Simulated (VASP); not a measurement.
# TaSe2 in VASP: a series of runs

The runs below take TaSe2 through relaxation of cell and atoms, with PBE.

Everything below comes from runs of VASP 6.6.1. Logs are shortened: lines on timing, memory, paths and dates and some standing lists are left out, and cuts for length are marked.

## Step 1: Starting point

The cell holds a slab with vacuum, 3 atoms: a = 3.474 Å, b = 3.474 Å, c = 21.331 Å, α = 90.00°, β = 90.00°, γ = 120.00°.

## Step 2: Relaxation of cell and atoms, PBE, collinear spin, ferromagnetic start

Contents of INCAR:

```
SYSTEM = TaSe2
PREC = Accurate
ENCUT = 600
EDIFF = 1E-6
ISMEAR = 0
SIGMA = 0.03
LREAL = .False.
LASPH = .True.
NELM = 150
ALGO = Normal
ISIF = 3
LWAVE = .False.
LCHARG = .False.
ISPIN = 2
MAGMOM = 0 0 1
LORBIT = 11
LMAXMIX = 4
GGA = PE
IBRION = 2
NSW = 90
EDIFFG = -0.01
AMIX = 0.2
BMIX = 1E-4
AMIX_MAG = 0.8
BMIX_MAG = 1E-4
LATTICE_CONSTRAINTS = .TRUE. .TRUE. .FALSE.
```

Contents of KPOINTS:

```
Automatic mesh
0
Gamma
  12 12 1
  0 0 0
```

Contents of POSCAR:

```
TaSe2
1.0
    3.4741009300      0.0000000000      0.0000000000
   -1.7370504600      3.0086596600      0.0000000000
    0.0000000000      0.0000000000     21.3311946100
Se Ta
2 1
Direct
    0.3333333300      0.6666666600      0.4219173000
    0.3333333300      0.6666666600      0.5780827000
    0.6666666700      0.3333333400      0.5000000000
```

Potentials or basis: VASP PAW PBE potentials, release 64 (Se, Ta_pv).

The run is started by

```bash
> cat potpaw_PBE.64/Se/POTCAR potpaw_PBE.64/Ta_pv/POTCAR > POTCAR
> mpirun -np 1 vasp_std > vasp.out
```

OUTCAR:

```text
SYSTEM = TaSe2
   PREC = Accurate
   ENCUT = 600
   EDIFF = 1E-6
   ISMEAR = 0
   LREAL = .False.
   LASPH = .True.
   NELM = 150
   ISIF = 3
   ISPIN = 2
   LORBIT = 11
   GGA = PE
   IBRION = 2
   NSW = 90
   EDIFFG = -0.01
   AMIX = 0.2
   AMIX_MAG = 0.8

 ion  position               nearest neighbor table
   1  0.333  0.667  0.422-   3 2.61   3 2.61   3 2.61
   2  0.333  0.667  0.578-   3 2.61   3 2.61   3 2.61
   3  0.667  0.333  0.500-   1 2.61   2 2.61   1 2.61   2 2.61   1 2.61   2 2.61

  LATTYP: Found a hexagonal cell.
 ALAT       =     3.4741009300
 C/A-ratio  =     6.1400618577

  Lattice vectors:

 A1 = (   3.4741009300,   0.0000000000,   0.0000000000)
 A2 = (  -1.7370504600,   3.0086596600,   0.0000000000)
 A3 = (   0.0000000000,   0.0000000000,  21.3311946100)

Analysis of symmetry for initial positions (statically):
=====================================================================
 Subroutine PRICEL returns:
 Original cell was already a primitive cell.

 Routine SETGRP: Setting up the symmetry group for a
 hexagonal supercell.

 Subroutine GETGRP returns: Found 12 space group operations
 (whereof 12 operations were pure point group operations)
 out of a pool of 24 trial point group operations.

The static configuration has the point symmetry D_3h.

Analysis of symmetry for dynamics (positions and initial velocities):
=====================================================================
 Subroutine PRICEL returns:
 Original cell was already a primitive cell.

 Routine SETGRP: Setting up the symmetry group for a
 hexagonal supercell.

 Subroutine GETGRP returns: Found 12 space group operations
 (whereof 12 operations were pure point group operations)
 out of a pool of 24 trial point group operations.

The dynamic configuration has the point symmetry D_3h.

Analysis of structural, dynamic, and magnetic symmetry:
=====================================================================
 Subroutine PRICEL returns:
 Original cell was already a primitive cell.

 Routine SETGRP: Setting up the symmetry group for a
 hexagonal supercell.

 Subroutine GETGRP returns: Found 12 space group operations
 (whereof 12 operations were pure point group operations)
 out of a pool of 24 trial point group operations.

The overall configuration has the point symmetry D_3h.

 Subroutine INISYM returns: Found 12 space group operations
 (whereof 12 operations are pure point group operations),
 and found     1 'primitive' translations

----------------------------------------------------------------------------------------

                                     Primitive cell

  volume of cell :     222.9619

  direct lattice vectors                    reciprocal lattice vectors
     3.474100930  0.000000000  0.000000000     0.287844257  0.166186959  0.000000000
    -1.737050460  3.008659660  0.000000000     0.000000000  0.332373918  0.000000000
     0.000000000  0.000000000 21.331194610     0.000000000  0.000000000  0.046879700

  length of vectors
     3.474100930  3.474100927 21.331194610     0.332373918  0.332373918  0.046879700

  position of ions in fractional coordinates (direct lattice)
     0.333333330  0.666666660  0.421917300
     0.333333330  0.666666660  0.578082700
     0.666666670  0.333333340  0.500000000

  ion indices of the primitive-cell ions
   primitive index   ion index
                 1           1
                 2           2
                 3           3

----------------------------------------------------------------------------------------

 KPOINTS: Automatic mesh

Automatic generation of k-mesh.
 Grid dimensions read from file:
 generate k-points for:   12   12    1

 Generating k-lattice:

  Cartesian coordinates                     Fractional coordinates (reciprocal lattice)
     0.023987021  0.013848913  0.000000000     0.083333333  0.000000000  0.000000000
     0.000000000  0.027697827  0.000000000     0.000000000  0.083333333  0.000000000
     0.000000000  0.000000000  0.046879700     0.000000000  0.000000000  1.000000000

  Length of vectors
     0.027697826  0.027697827  0.046879700

  Shift w.r.t. Gamma in fractional coordinates (k-lattice)
     0.000000000  0.000000000  0.000000000

 Subroutine IBZKPT returns following result:
 ===========================================

 Found     19 irreducible k-points:

 Following reciprocal coordinates:
            Coordinates               Weight
  0.000000  0.000000  0.000000      1.000000
  0.083333 -0.000000  0.000000      6.000000
  0.166667 -0.000000  0.000000      6.000000
  0.250000 -0.000000  0.000000      6.000000
  0.333333 -0.000000  0.000000      6.000000
  0.416667 -0.000000  0.000000      6.000000
[... 11 lines left out ...]
  0.333333  0.250000  0.000000     12.000000
  0.333333  0.333333  0.000000      2.000000
   k-points           NKPTS =     19   k-points in BZ     NKDIM =     19   number of bands    NBANDS=     16
   number of dos      NEDOS =    301   number of ions     NIONS =      3
   total plane-waves  NPLWV = 141120
   dimension x,y,z NGX =    28 NGY =   28 NGZ =  180
   dimension x,y,z NGXF=    56 NGYF=   56 NGZF=  360
   ions per type =               2   1
   NGX,Y,Z   is equivalent  to a cutoff of  13.40, 13.40, 14.03 a.u.
   NGXF,Y,Z  is equivalent  to a cutoff of  26.80, 26.80, 28.06 a.u.
 SYSTEM =  TaSe2
   PREC   = accura    normal or accurate (medium, high low for compatibility)
   ISTART =      0    job   : 0-new  1-cont  2-samecut
   ICHARG =      2    charge: 1-file 2-atom 10-const
   ISPIN  =      2    spin polarized calculation?
   LNONCOLLINEAR =      F non collinear calculations
   LSORBIT =      F    spin-orbit coupling
   LASPH  =      T    aspherical Exc in radial PAW
   ENCUT  =  600.0 eV  44.10 Ry    6.64 a.u.   6.94  6.94 42.60*2*pi/ulx,y,z
   NELM   =    150;   NELMIN=  2; NELMDL= -5     # of ELM steps
   EDIFF  = 0.1E-05   stopping-criterion for ELM
   LREAL  =      F    real-space projection
   EDIFFG = -.1E-01   stopping-criterion for IOM
   NSW    =     90    number of steps for IOM
   IBRION =      2    ionic relax: 0-MD 1-quasi-New 2-CG
   NFREE  =      1    steps in history (QN), initial steepest desc. (CG)
   ISIF   =      3    stress and relaxation
   ISYM   =      2    0-nonsym 1-usesym 2-fastsym
   POTIM  = 0.5000    time-step for ionic-motion
   TEBEG  =    0.0;   TEEND  =   0.0 temperature during run
   PSTRESS=    0.0 pullay stress
   NELECT =      23.0000    total number of electrons
   NUPDOWN=      -1.0000    fix difference up-down
   EMIN   =  10.00;   EMAX   =-10.00  energy-range for DOS
   EFERMI =   0.00;   METHOD = LEGACY
   ISMEAR =     0;   SIGMA  =   0.03  broadening in eV -4-tet -1-fermi 0-gaus
   EFERMI_NEDOS =   21; number of points for ismear=-14 and -15
   IALGO  =     38    algorithm
   IMIX   =      4    mixing-type and parameters
     AMIX     =   0.20;   BMIX     =  0.00
     AMIX_MAG =   0.80;   BMIX_MAG =  0.00
  volume/ion in A,a.u.               =      74.32       501.54
  Fermi-wavevector in a.u.,A,eV,Ry     =   0.767787  1.450906  8.020584  0.589496
  Thomas-Fermi vector in A             =   1.868419
   LORBIT       =     11    0 simple, 1 ext, 2 COOP (PROOUT), +10 PAW based schemes
   GGA     = PE    functional components
   LHFCALC =     F    Hartree Fock is set to
   AEXX    =    0.0000 exact exchange contribution
   IVDW    =     0    specifies the selected vdW correction
   LEPSILON=     F    determine dielectric tensor
   LRPA    =     F    only Hartree local field effects (RPA)
 conjugate gradient relaxation of ions
 spin polarized calculation
 Gauss-broadening in eV      SIGMA  =   0.03
  energy-cutoff  :      600.00
  volume of cell :      222.96
 maximum number of plane-waves:      7466
 NGX is ok and might be reduce to    28
   NGX = 13   NGY = 13   NGZ = 85

--------------------------------------- Ionic step        1  -------------------------------------------

 number of electron      23.0000000 magnetization       0.0215909

 number of electron      23.0000000 magnetization      -0.0120055

 Free energy of the ion-electron system (eV)
  ---------------------------------------------------
  ext. energy  EPLUGINS =         0.00000000
  ---------------------------------------------------
  free energy    TOTEN  =       -21.25559433 eV

  energy without entropy =      -21.25422556  energy(sigma->0) =      -21.25490994

------------------------ aborting loop because EDIFF is reached ----------------------------------------

  FORCE on cell =-STRESS in cart. coord.  units (eV):
  Direction    XX          YY          ZZ          XY          YZ          ZX
  --------------------------------------------------------------------------------------
  -------------------------------------------------------------------------------------
  Total        0.1457387      0.1457387      0.5724981      0.0000000      0.0000000     -0.0000000
  in kB        1.0472608      1.0472608      4.1139021      0.0000000      0.0000000     -0.0000000
  external PRESSURE =       2.0694745 kB  Pullay stress =       0.0000000 kB

 VOLUME and BASIS-vectors are now :
 -----------------------------------------------------------------------------
  energy-cutoff  :      600.00
  volume of cell :      222.96
      direct lattice vectors                 reciprocal lattice vectors
     3.474100930  0.000000000  0.000000000     0.287844257  0.166186959  0.000000000
    -1.737050460  3.008659660  0.000000000     0.000000000  0.332373918  0.000000000
     0.000000000  0.000000000 21.331194610     0.000000000  0.000000000  0.046879700
[... 112 lines left out ...]
 POSITION                                       TOTAL-FORCE (eV/Angst)
 -----------------------------------------------------------------------------------
      0.00000      2.00590      8.98943         0.000000      0.000000     -0.012015
      0.00000      2.00590     12.34177         0.000000      0.000000      0.012015
      1.73716      1.00295     10.66560        -0.000000     -0.000000      0.000000
 -----------------------------------------------------------------------------------
    total drift:                               -0.000000      0.000008      0.000000

  FREE ENERGIE OF THE ION-ELECTRON SYSTEM (eV)
  ---------------------------------------------------
  free  energy   TOTEN  =       -21.2575841520 eV

  energy  without entropy=      -21.2562366933  energy(sigma->0) =      -21.25691042

--------------------------------------- Ionic step        5  -------------------------------------------

 number of electron      23.0000001 magnetization      -0.0192937

 Free energy of the ion-electron system (eV)
  ---------------------------------------------------
  ext. energy  EPLUGINS =         0.00000000
  ---------------------------------------------------
  free energy    TOTEN  =       -21.25761468 eV

  energy without entropy =      -21.25626820  energy(sigma->0) =      -21.25694144

 E-fermi :  -2.6259     XC(G=0):  -3.5596

 val. band max:       -2.6370542874   @ k =   0.1667   0.1667   0.0000
 cond. band min:      -2.5095249435   @ k =   0.3333   0.1667   0.0000
 fundamental gap:      0.1275293440
 Fermi energy:        -2.6258830459

 spin component 1

 k-point     1 :       0.0000    0.0000    0.0000
  band No.  band energies     occupation
      1     -37.2475      1.00000
      2     -37.1977      1.00000
      3     -37.1977      1.00000
      4     -16.5566      1.00000
      5     -15.3755      1.00000
      6      -7.9752      1.00000
[... 8 lines left out ...]
     15       0.6825      0.00000
     16       0.6825      0.00000
[... 324 lines left out ...]
 k-point    19 :       0.3333    0.3333    0.0000
  band No.  band energies     occupation
      1     -37.3399      1.00000
      2     -37.3171      1.00000
      3     -37.2050      1.00000
      4     -14.8147      1.00000
      5     -14.6198      1.00000
      6      -7.1168      1.00000
[... 8 lines left out ...]
     15       1.4969      0.00000
     16       2.5750      0.00000
 Fermi energy:        -2.6258830459

 spin component 2

 k-point     1 :       0.0000    0.0000    0.0000
  band No.  band energies     occupation
      1     -37.2544      1.00000
      2     -37.2058      1.00000
      3     -37.2058      1.00000
      4     -16.5584      1.00000
      5     -15.3762      1.00000
      6      -7.9819      1.00000
[... 8 lines left out ...]
     15       0.6760      0.00000
     16       0.6760      0.00000
[... 362 lines left out ...]
 POSITION                                       TOTAL-FORCE (eV/Angst)
 -----------------------------------------------------------------------------------
      0.00000      2.00479      8.98823         0.000000     -0.000000     -0.003455
      0.00000      2.00479     12.34296         0.000000     -0.000000      0.003455
      1.73620      1.00239     10.66560        -0.000000      0.000000      0.000000
 -----------------------------------------------------------------------------------
    total drift:                               -0.000000      0.000008      0.000000

  FREE ENERGIE OF THE ION-ELECTRON SYSTEM (eV)
  ---------------------------------------------------
  free  energy   TOTEN  =       -21.2576146790 eV

  energy  without entropy=      -21.2562682029  energy(sigma->0) =      -21.25694144

 reached required accuracy - stopping structural energy minimisation

 total charge

# of ion       s       p       d       tot
------------------------------------------
    1        1.468   2.366   0.050   3.885
    2        1.468   2.366   0.050   3.885
    3        0.287   6.174   2.264   8.725
--------------------------------------------------
tot          3.224  10.907   2.364  16.495

 magnetization (x)

# of ion       s       p       d       tot
------------------------------------------
    1       -0.000  -0.000  -0.000  -0.000
    2       -0.000  -0.000  -0.000  -0.000
    3       -0.000  -0.000  -0.012  -0.012
--------------------------------------------------
tot         -0.000  -0.001  -0.012  -0.013
```

It took 6.1 min on 1 thread of Intel Xeon Platinum 8488C (Sapphire Rapids), shared host; peak memory 0.57 GiB.

What came out:

```
Free energy                                           : -21.2576 eV
Relaxed volume                                        : 74.25 Å³/atom
Relaxed cell                                          : a = 3.472 Å, b = 3.472 Å, c = 21.331 Å, α = 90.00°, β = 90.00°, γ = 120.00°
Space group after relaxing (to 0.05 Å)                : P-6m2 (No. 187)
Energy gained by relaxing                             : 0.7 meV/atom
Ionic steps                                           : 5
Largest force after relaxing                          : 0.003 eV/Å
Band gap on the k mesh                                : none (metal or under the smearing width)
Net moment                                            : -0.02 μB per cell
Valence electrons inside the program's atomic spheres : Se 3.88; Ta 8.72
```

Forces on the atoms (eV/Å):
```
Se   0.000  0.000 -0.003
Se   0.000  0.000  0.003
Ta   0.000  0.000  0.000
```

The path:
| step | energy change (eV) | largest force (eV/Å) | pressure (GPa) | volume (Å³) |
| --- | --- | --- | --- | --- |
| 1 | 0.0000 | 0.1777 | 0.21 | 222.96 |
| 2 | -0.0014 | 0.0049 | -0.11 | 224.01 |
| 3 | -0.0015 | 0.0413 | -0.04 | 223.78 |
| 4 | -0.0020 | 0.0120 | -0.01 | 222.99 |
| 5 | -0.0020 | 0.0035 | -0.01 | 222.74 |

Final structure:
```yaml
crystal:
  lattice:
    - [3.47239, 0.00000, 0.00000]
    - [-1.73620, 3.00718, 0.00000]
    - [0.00000, 0.00000, 21.33119]
  atoms:
    - { symbol: Se, position: [0.33333, 0.66667, 0.42137] }
    - { symbol: Se, position: [0.33333, 0.66667, 0.57863] }
    - { symbol: Ta, position: [0.66667, 0.33333, 0.50000] }
```

Spin-orbit coupling is left out, which matters for the levels of Ta.

## Step 3: Relaxation of cell and atoms, PBE, collinear spin, ferromagnetic start

Changes to INCAR since step 2:

```diff
@@ -3,3 +3,3 @@
 ENCUT = 600
-EDIFF = 1E-6
+EDIFF = 1E-7
 ISMEAR = 0
@@ -20,3 +20,3 @@
 NSW = 90
-EDIFFG = -0.01
+EDIFFG = -0.005
 AMIX = 0.2
```

KPOINTS is that of step 2.

Contents of POSCAR:

```
TaSe2                                   
1.0
    3.4723938966     -0.0000000000      0.0000000000
   -1.7361969433      3.0071813257      0.0000000000
    0.0000000000      0.0000000000     21.3311946100
  Se              Ta            
     2     1
Direct
     0.3333333300000021    0.6666666599999971    0.4213655140989307
     0.3333333300000021    0.6666666599999971    0.5786344859010693
     0.6666666699999979    0.3333333400000029    0.5000000000000000
```

Potentials or basis: VASP PAW PBE potentials, release 64 (Se, Ta_pv).

The run is started by

```bash
> cat potpaw_PBE.64/Se/POTCAR potpaw_PBE.64/Ta_pv/POTCAR > POTCAR
> mpirun -np 1 vasp_std > vasp.out
```

Wall time 2.6 min (1 thread of Intel Xeon Platinum 8488C (Sapphire Rapids), shared host); peak memory 0.56 GiB.

Results (log left out):

- Free energy: -21.2576 eV
- Largest force after relaxing: 0.003 eV/Å
- Band gap on the k mesh: none (metal or under the smearing width)
- Net moment: -0.01 μB per cell
- Valence electrons inside the program's atomic spheres: Se 3.88; Ta 8.72

Forces on the atoms (eV/Å):
```
Se   0.000  0.000 -0.003
Se   0.000  0.000  0.003
Ta   0.000  0.000  0.000
```

Final structure:
```
Se Ta
1.0
     3.47239    0.00000    0.00000
    -1.73620    3.00718    0.00000
     0.00000    0.00000   21.33119
Se Ta
2 1
Direct
  0.33333 0.66667 0.42137
  0.33333 0.66667 0.57863
  0.66667 0.33333 0.50000
```

Levels at points of the mesh, in eV from the Fermi level:
Spin up:
```
           k point  band 8  band 9  band 10  band 11  band 12  band 13  band 14  band 15
(0.00, 0.00, 0.00)   -1.89   -1.51    -0.84    -0.84     0.74     3.20     3.20     3.31
(0.50, 0.00, 0.00)   -3.53   -2.44    -1.48    -0.89    -0.30     3.11     3.44     4.09
```
Spin down:
```tsv
k point	band 8	band 9	band 10	band 11	band 12	band 13	band 14	band 15
(0.00, 0.00, 0.00)	-1.89	-1.51	-0.84	-0.84	0.73	3.20	3.20	3.30
(0.50, 0.00, 0.00)	-3.53	-2.44	-1.48	-0.89	-0.31	3.10	3.43	4.09
```

Caveat: the relaxation stopped at its first step, so nothing moved. The run has no spin-orbit coupling, so splittings on Ta are missing.
